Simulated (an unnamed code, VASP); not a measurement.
# Cross-check of GaAsO4 (P3_121) between VASP and the unnamed code, part 2 of 2

Aim: how closely do two programs agree when they are given the same cell, functional and k mesh? The cell is taken from a series of runs on this material, whose earlier steps may have relaxed, scaled, displaced or heated it; both programs get it as it stands.

VASP 6.6.1 and the unnamed code.

So far: The structure; VASP: relaxation of cell and atoms, r2SCAN.

## (3) the unnamed code: relaxation of cell and atoms, r2SCAN

Level of this step: the unnamed code beside VASP: Kohn-Sham DFT, plane waves, r2SCAN (unnamed code).

The unnamed code runs on its PAW soft_1 files.

The same cell, functional, mesh and smearing now go to the unnamed code.

Input file input.yaml:

```yaml
crystal:
  lattice:
    - [4.9859029, 0.0, 0.0]
    - [-2.4929514, 4.3179186, 0.0]
    - [0.0, 0.0, 11.4626594]
  atoms:
    - { symbol: Ga, position: [0.44848618, 0.0, 0.33333333] }
    - { symbol: Ga, position: [0.0, 0.44848618, 0.66666667] }
    - { symbol: Ga, position: [0.55151382, 0.55151382, 0.0] }
    - { symbol: As, position: [0.44670408, 0.0, 0.83333333] }
    - { symbol: As, position: [0.0, 0.44670408, 0.16666667] }
    - { symbol: As, position: [0.55329592, 0.55329592, 0.5] }
    - { symbol: O, position: [0.29901001, 0.39516517, 0.12904844] }
    - { symbol: O, position: [0.60483483, 0.90384484, 0.46238177] }
    - { symbol: O, position: [0.09615516, 0.70098999, 0.79571511] }
    - { symbol: O, position: [0.90384484, 0.60483483, 0.53761823] }
    - { symbol: O, position: [0.70098999, 0.09615516, 0.20428489] }
    - { symbol: O, position: [0.39516517, 0.29901001, 0.87095156] }
    - { symbol: O, position: [0.39606753, 0.32070897, 0.38236451] }
    - { symbol: O, position: [0.67929103, 0.07535856, 0.71569784] }
    - { symbol: O, position: [0.92464144, 0.60393247, 0.04903118] }
    - { symbol: O, position: [0.07535856, 0.67929103, 0.28430216] }
    - { symbol: O, position: [0.60393247, 0.92464144, 0.95096882] }
    - { symbol: O, position: [0.32070897, 0.39606753, 0.61763549] }
basis:
  ecutwfc: 500
  xc_grid: 2
hamiltonian:
  xc: r2scan
  pseudopotentials: { kind: paw, paw: { folder: soft_1 } }
kpoints:
  mp_grid: { grid: [6, 6, 3] }
scf:
  occupations: { method: fermi_dirac, width: 0.01 }
  max_iter: 150
output:
  forces: true
  stress: true
relax:
  f_tol: 0.01
  max_steps: 60
  cell: {}
checkpoint:
  write: "../r2scan.run"
  compress: false
  write_wavefunctions: false
  write_every: 100000
```

Command:

```sh
dft run input.yaml --threads 4 --pin off --max-ram 6594MiB --backend cpu --events-out ev --progress --plain --runs-dir out
```

Numbers of over 12 decimals in the logs are rounded to 6 here.

What it wrote:

```text
Engine: dft, aarch64-unknown-linux-gnu
Pseudopotentials: kind: paw
Pseudopotential: Ga, paw, valence charge 13, recommended cutoff 500 eV (meta_gga), soft_1/Ga.paw
Pseudopotential: As, paw, valence charge 15, recommended cutoff 500 eV (meta_gga), soft_1/As.paw
Pseudopotential: O, paw, valence charge 6, recommended cutoff 500 eV (meta_gga), soft_1/O.paw
Functional definition: r2SCAN
  parameter k0 = 0.174
  parameter k1 = 0.065
  parameter a1 = 4.9479
  exchange = r2scan_x(k0 = k0, k1 = k1, a1 = a1)
  correlation = r2scan_c
Crystal: 18 atoms, lattice volume = 246.776 Å³
Basis set: ecut = 500 eV, 6203 PW (Γ), exchange–correlation on 80×80×180 points (8 copies of the dense FFT grid, shifted against one another)
Bands: 96, of which v1, the nominal top of the filled ones, is band 78 counted from 1 (77 counted from 0)
Symmetry: 6 space group operations
Space group: P3121 (ITA 152), of the structure as read, at distance tolerance 6.3e-5 Å
k-points: 17 of 108 (time reversal used)
Non-local potential: Ga, projectors of the file, l = 0: 2, l = 1: 2, l = 2: 3, l = 3: 1
Non-local potential: As, projectors of the file, l = 0: 2, l = 1: 2, l = 2: 3, l = 3: 1
Non-local potential: O, projectors of the file, l = 0: 2, l = 1: 2, l = 2: 1
PAW form: soft (Blöchl's): semilocal exchange-correlation on the pseudo side does not see the compensation charge
PAW frozen core: Ga, regenerated for the run's functional (the file was generated under x = pbe(κ = 0.804, μ = 0.219515), c = pbe(β = 0.066725))
PAW frozen core: As, regenerated for the run's functional (the file was generated under x = pbe(κ = 0.804, μ = 0.219515), c = pbe(β = 0.066725))
PAW frozen core: O, regenerated for the run's functional (the file was generated under x = pbe(κ = 0.804, μ = 0.219515), c = pbe(β = 0.066725))
PAW one-centre angular grid: Ga, 590 points (default); XC on 160 Gauss nodes
PAW one-centre angular grid: As, 590 points (default); XC on 160 Gauss nodes
PAW one-centre angular grid: O, 302 points (default); XC on 160 Gauss nodes
Initial density: superposition of atomic densities (chi_scale 0.1, normalization cell, long waves kept (reshape's long-wave potential 0.04 eV rms))
Initial wavefunctions: pseudopotential atomic-orbital guess
Functional: x = r2scan, c = r2scan; τ floored in thin density (d = 2e-4 eV/Å³)
SCF iter   1: F=—  HF=-32790.619727 eV  |F-HF|=—  |Δ(HF+E_count)|=         —  Δρ=1.09e-1  dr2=1.90e1  dr2_τ=1.80e0  ethr=3.10e-3  ⟨swp⟩=6.0  Hψ=6530  notcnv=0  defer=19
preconditioner: auto → Resta (q_TF=auto, 2.528 Å⁻¹)  ε∞=3.1  [insulator: Δε(μ)=4.411 eV  Ē_g=18.402 eV  σ=0.010 eV  W_gap=1.00  n_scr=56 (ndim 8)  ℏωp=26.5 eV  f_vac=0.094  D(μ)=0.00/eV (n_scr^D=0)  ε∞_Penn≈3.1]
SCF iter   2: F=—  HF=-32786.407874 eV  |F-HF|=—  |Δ(HF+E_count)|=    4.21e0  Δρ=4.74e-2  dr2=2.68e0  dr2_τ=2.38e-1  ethr=3.10e-3  ⟨swp⟩=3.0  Hψ=3110  notcnv=0  defer=221
SCF iter   3: F=—  HF=-32786.153460 eV  |F-HF|=—  |Δ(HF+E_count)|=   2.54e-1  Δρ=1.61e-2  dr2=4.64e-1  dr2_τ=2.72e-2  ethr=1.72e-3  ⟨swp⟩=3.0  Hψ=2653  notcnv=0  defer=119
automatic band count: iteration 3 solves 90 bands in place of 96: the levels show a gap, and the empty bands left out lie too high to hold charge; the band table lists the bands solved (type scf.n_extra_bands for more)
SCF iter   4: F=—  HF=-32786.120302 eV  |F-HF|=—  |Δ(HF+E_count)|=   3.32e-2  Δρ=3.70e-3  dr2=1.88e-2  dr2_τ=1.06e-3  ethr=2.98e-4  ⟨swp⟩=2.8  Hψ=2406  notcnv=0  defer=119
SCF iter   5: F=—  HF=-32786.138316 eV  |F-HF|=—  |Δ(HF+E_count)|=   1.80e-2  Δρ=1.09e-3  dr2=2.24e-3  dr2_τ=1.63e-4  ethr=1.20e-5  ⟨swp⟩=3.0  Hψ=2906  notcnv=0  defer=119
SCF iter   6: F=—  HF=-32786.137863 eV  |F-HF|=—  |Δ(HF+E_count)|=   4.52e-4  Δρ=2.41e-4  dr2=1.30e-4  dr2_τ=1.35e-5  ethr=1.43e-6  ⟨swp⟩=2.5  Hψ=2834  notcnv=0  defer=119
SCF iter   7: F=—  HF=-32786.138000 eV  |F-HF|=—  |Δ(HF+E_count)|=   1.37e-4  Δρ=1.28e-4  dr2=2.70e-5  dr2_τ=2.30e-6  ethr=8.36e-8  ⟨swp⟩=2.0  Hψ=2584  notcnv=0  defer=119
SCF iter   8: F=—  HF=-32786.138158 eV  |F-HF|=—  |Δ(HF+E_count)|=   1.58e-4  Δρ=4.05e-5  dr2=3.17e-6  dr2_τ=1.95e-7  ethr=1.73e-8  ⟨swp⟩=2.0  Hψ=2853  notcnv=0  defer=119
SCF iter   9: F=—  HF=-32786.138161 eV  |F-HF|=—  |Δ(HF+E_count)|=   2.95e-6  Δρ=1.08e-5  dr2=2.90e-7  dr2_τ=1.27e-8  ethr=2.03e-9  ⟨swp⟩=2.0  Hψ=2278  notcnv=0  defer=119
SCF iter  10: F=-32786.138162 eV  HF=-32786.138162 eV  |F-HF|=8.75e-9  |Δ(HF+E_count)|=   2.85e-7  Δρ=2.10e-6  dr2=1.45e-8  dr2_τ=4.73e-10  ethr=6.41e-11  ⟨swp⟩=4.0  Hψ=4862  notcnv=0
SCF 1 converged in 10 iterations: F = -32786.138162 eV  dr2 = 1.45e-8
  greatest PAW one-centre occupation: 1.000 electrons in one spin orbital (limit 2), on the As atom at site 5 (counted from 0), in its partial waves of l = 2
[...]
SCF iter   6: F=—  HF=-32786.163975 eV  |F-HF|=—  |Δ(HF+E_count)|=   2.24e-7  Δρ=4.34e-6  dr2=3.68e-8  dr2_τ=4.37e-9  ethr=1.63e-10  ⟨swp⟩=2.0  Hψ=2601  notcnv=0
SCF iter   7: F=-32786.163975 eV  HF=-32786.163975 eV  |F-HF|=2.74e-9  |Δ(HF+E_count)|=   6.40e-9  Δρ=1.78e-6  dr2=6.37e-9  dr2_τ=2.38e-10  ethr=2.13e-11  ⟨swp⟩=4.0  Hψ=4894  notcnv=0
SCF 4 converged in 7 iterations: F = -32786.163975 eV  dr2 = 6.37e-9
relax step   4: F+E_penalty+E_count = -32786.16397494 eV  Δ(F+E_penalty+E_count) = -2.964e-4 eV  max|allowed force component| = 1.667e-2 eV/Å  Δτ_max = 0.0045 Å  P = +0.072 GPa  Ω = 246.852 Å³  energy of the carried Pulay correction = -5.004e-5 eV  (7 SCF iters, dr2 threshold 3.32e-8 eV, accepted)
[...]
relax step   5: F+E_penalty+E_count = -32786.16387261 eV  Δ(F+E_penalty+E_count) = +1.023e-4 eV  max|allowed force component| = 2.176e-3 eV/Å  Δτ_max = 0.0032 Å  P = -0.002 GPa  Ω = 247.384 Å³  energy of the carried Pulay correction = -4.033e-4 eV  (7 SCF iters, dr2 threshold 1.90e-8 eV, accepted)
[...]
relax step   6: F+E_penalty+E_count = -32786.16428710 eV  Δ(F+E_penalty+E_count) = -4.145e-4 eV  max|allowed force component| = 2.191e-3 eV/Å  Δτ_max = 0.0000 Å  P = -0.002 GPa  Ω = 247.384 Å³  stress off target by 9.01e-3 GPa  SCF on the basis re-selected at this cell (its energy is not comparable with the rows above)  (4 SCF iters)
basis re-selected at this cell: Δ(F+E_penalty+E_count) = -4.145e-4 eV, ΔP = +0.000 GPa vs the last step (what re-selecting the basis moved, of the pressure what is left beyond the Pulay correction that the steps carried, after the strain that the cell walked since its last selection, with what the two solves' SCF thresholds leave and, on support functions, any second-order correction that the steps lacked; it is no m [...]
SCF converged after 4 iterations
Free energy (F): -32786.164287 eV
Harris-Foulkes:  -32786.164287 eV  (|F-HF|=2.18e-11)
Internal energy: -32786.164287 eV  (E = F + TS)
E sigma→0 (E₀):  -32786.164287 eV
Fermi energy:    5.143204 eV
--- Per-component energies (eV) ---
  E_band       = -1612.894118
  E_kinetic    = 2663.200866
  E_local      = -17863.465457  (includes V_loc(G=0)·N_el)
  E_nonlocal   = -793.597116
  E_hartree    = 9078.622637
  E_xc         = -1212.533309
  E_vxc        = -1626.036474  (∫ρ·V_xc dr)
  E_paw        = -14117.543847  (= ΣΔE_a)
  E_vpaw       = -2253.579656  (= ΣTr[D̂ρ^β])
  E_aug_tail   = 0.003500  (compensation charges beyond the density's cutoff)
  E_vtau       = 103.335602  (kinetic-family band-sum trace: ∫τ·v_τ [+ j·A + Jᵃ·Aᵃ] dr)
  E_ewald      = -10534.136888
  E_core_change = -6.714672  (= ΣΔE_core)
  E_smearing   = -0.000000  (= −TS)
  E_closure    = 0.000000  (closes the sum)
  Σ components = -32786.164287   (vs F -32786.164287, Δ=0.00e0)
--- Forces (eV/Å), atoms counted from 1 ---
  atom   1  Ga     0.00139111    -0.00000000     0.00000000
  atom   2  Ga    -0.00069555     0.00120474     0.00000000
  atom   3  Ga    -0.00069555    -0.00120474     0.00000000
  atom   4  As     0.00047280    -0.00000000     0.00000000
  atom   5  As    -0.00023640     0.00040946     0.00000000
  atom   6  As    -0.00023640    -0.00040946     0.00000000
  atom   7  O      0.00132033     0.00038169    -0.00219134
  atom   8  O     -0.00099072     0.00095259    -0.00219134
  atom   9  O     -0.00032961    -0.00133428    -0.00219134
  atom  10  O      0.00132033    -0.00038169     0.00219134
  atom  11  O     -0.00099072    -0.00095259     0.00219134
  atom  12  O     -0.00032961     0.00133428     0.00219134
  atom  13  O     -0.00033067    -0.00106139     0.00046778
  atom  14  O      0.00108452     0.00024432     0.00046778
  atom  15  O     -0.00075385     0.00081707     0.00046778
  atom  16  O     -0.00033067     0.00106139    -0.00046778
  atom  17  O      0.00108452    -0.00024432    -0.00046778
  atom  18  O     -0.00075385    -0.00081707    -0.00046778
  max |Σ_I F_I| component: 2.36e-16 eV/Å
--- Stress (GPa, compression-positive) ---
        0.002212      -0.000000      -0.000000
       -0.000000       0.002212       0.000000
       -0.000000       0.000000      -0.009009
  P = ⅓ Tr σ = -0.0015 GPa (-0.015 kbar)
--- Relaxed structure (5 steps of the walk, 5 accepted, 1 SCFs on fresh bases) ---
  F+E_penalty+E_count = -32786.16428710 eV   max|allowed force component| = 2.191e-3 eV/Å   (the final SCF, on the basis selected at the relaxed cell)
  cell:  # Å, volume = 247.3843 Å³
    - [4.998192, -2.8938666066390242e-8, 0]
    - [-2.499096, 4.328561, 0]
    - [0, 0, 11.434457]
  atoms:
    - { symbol: Ga, position: [0.451098, 1.9145591585823401e-19, 0.333333] }
    - { symbol: Ga, position: [2.7755324465911407e-17, 0.451098, 0.666667] }
    - { symbol: Ga, position: [0.548902, 0.548902, 0] }
    - { symbol: As, position: [0.449195, 1.9233479525781226e-19, 0.833333] }
    - { symbol: As, position: [-8.326678963431611e-17, 0.449195, 0.166667] }
    - { symbol: As, position: [0.550805, 0.550805, 0.500000] }
    - { symbol: O, position: [0.295384, 0.397167, 0.128251] }
    - { symbol: O, position: [0.602833, 0.898217, 0.461584] }
    - { symbol: O, position: [0.101783, 0.704616, 0.794918] }
    - { symbol: O, position: [0.898217, 0.602833, 0.538416] }
    - { symbol: O, position: [0.704616, 0.101783, 0.205082] }
    - { symbol: O, position: [0.397167, 0.295384, 0.871749] }
    - { symbol: O, position: [0.397821, 0.317501, 0.383211] }
    - { symbol: O, position: [0.682499, 0.080320, 0.716545] }
    - { symbol: O, position: [0.919680, 0.602179, 0.049878] }
    - { symbol: O, position: [0.080320, 0.682499, 0.283455] }
    - { symbol: O, position: [0.602179, 0.919680, 0.950122] }
    - { symbol: O, position: [0.317501, 0.397821, 0.616789] }
```

It took 1.8 min on 4 threads of Arm Neoverse V1, shared host; peak memory 1.2 GiB.

## (4) Differences

Known differences besides the potentials themselves: VASP keeps PBE cores, the unnamed code makes them for the functional; the data sets hold 156 valence electrons in the unnamed code (on its PAW soft_1 files) and 126 in VASP; the cutoff is 500 eV in the unnamed code and 660 eV in VASP; the unnamed code adds a Pulay correction to the stress that steers its cell, VASP none. Total energies have different zeros and are not compared.

The two programs side by side:

| quantity | unnamed code | VASP | difference |
| --- | --- | --- | --- |
| volume (Å³) | 247.38 | 246.70 | +0.28 % |
| edge a after relaxation, in the typed setting (Å) | 4.998 | 4.984 | +0.27 % |
| edge c after relaxation, in the typed setting (Å) | 11.434 | 11.466 | -0.27 % |

## (5) What came out

| Property | Result |
| --- | --- |
| difference in volume (relaxation of cell and atoms, r2SCAN) | 0.28 % |

The difference in volume is 0.28 % (relaxation of cell and atoms, r2SCAN), within the 1.2 % picked in this series as the mark of a large difference, as far as the stopping tolerances let one tell. The data sets hold unlike numbers of valence electrons (156 in the unnamed code and 126 in VASP), so part of the differences may come from the potentials. How closely two codes agree says nothing of how well the functional describes the real material.

[Lines on the potential files, build, host, timing and source positions are cut from VASP's logs without a mark.]

[Logs are printed without paths, hosts, clocks, repeated set-up lines and the standing remarks that a program may print on its own settings, such as how far it seeks lower states.]

[Hosts, paths, dates, database ids (printed as entryN), source tags and the programs' standing remarks are cut or masked in the printed files.]

[VASP runs that did not converge can be left out without a line of their own.]
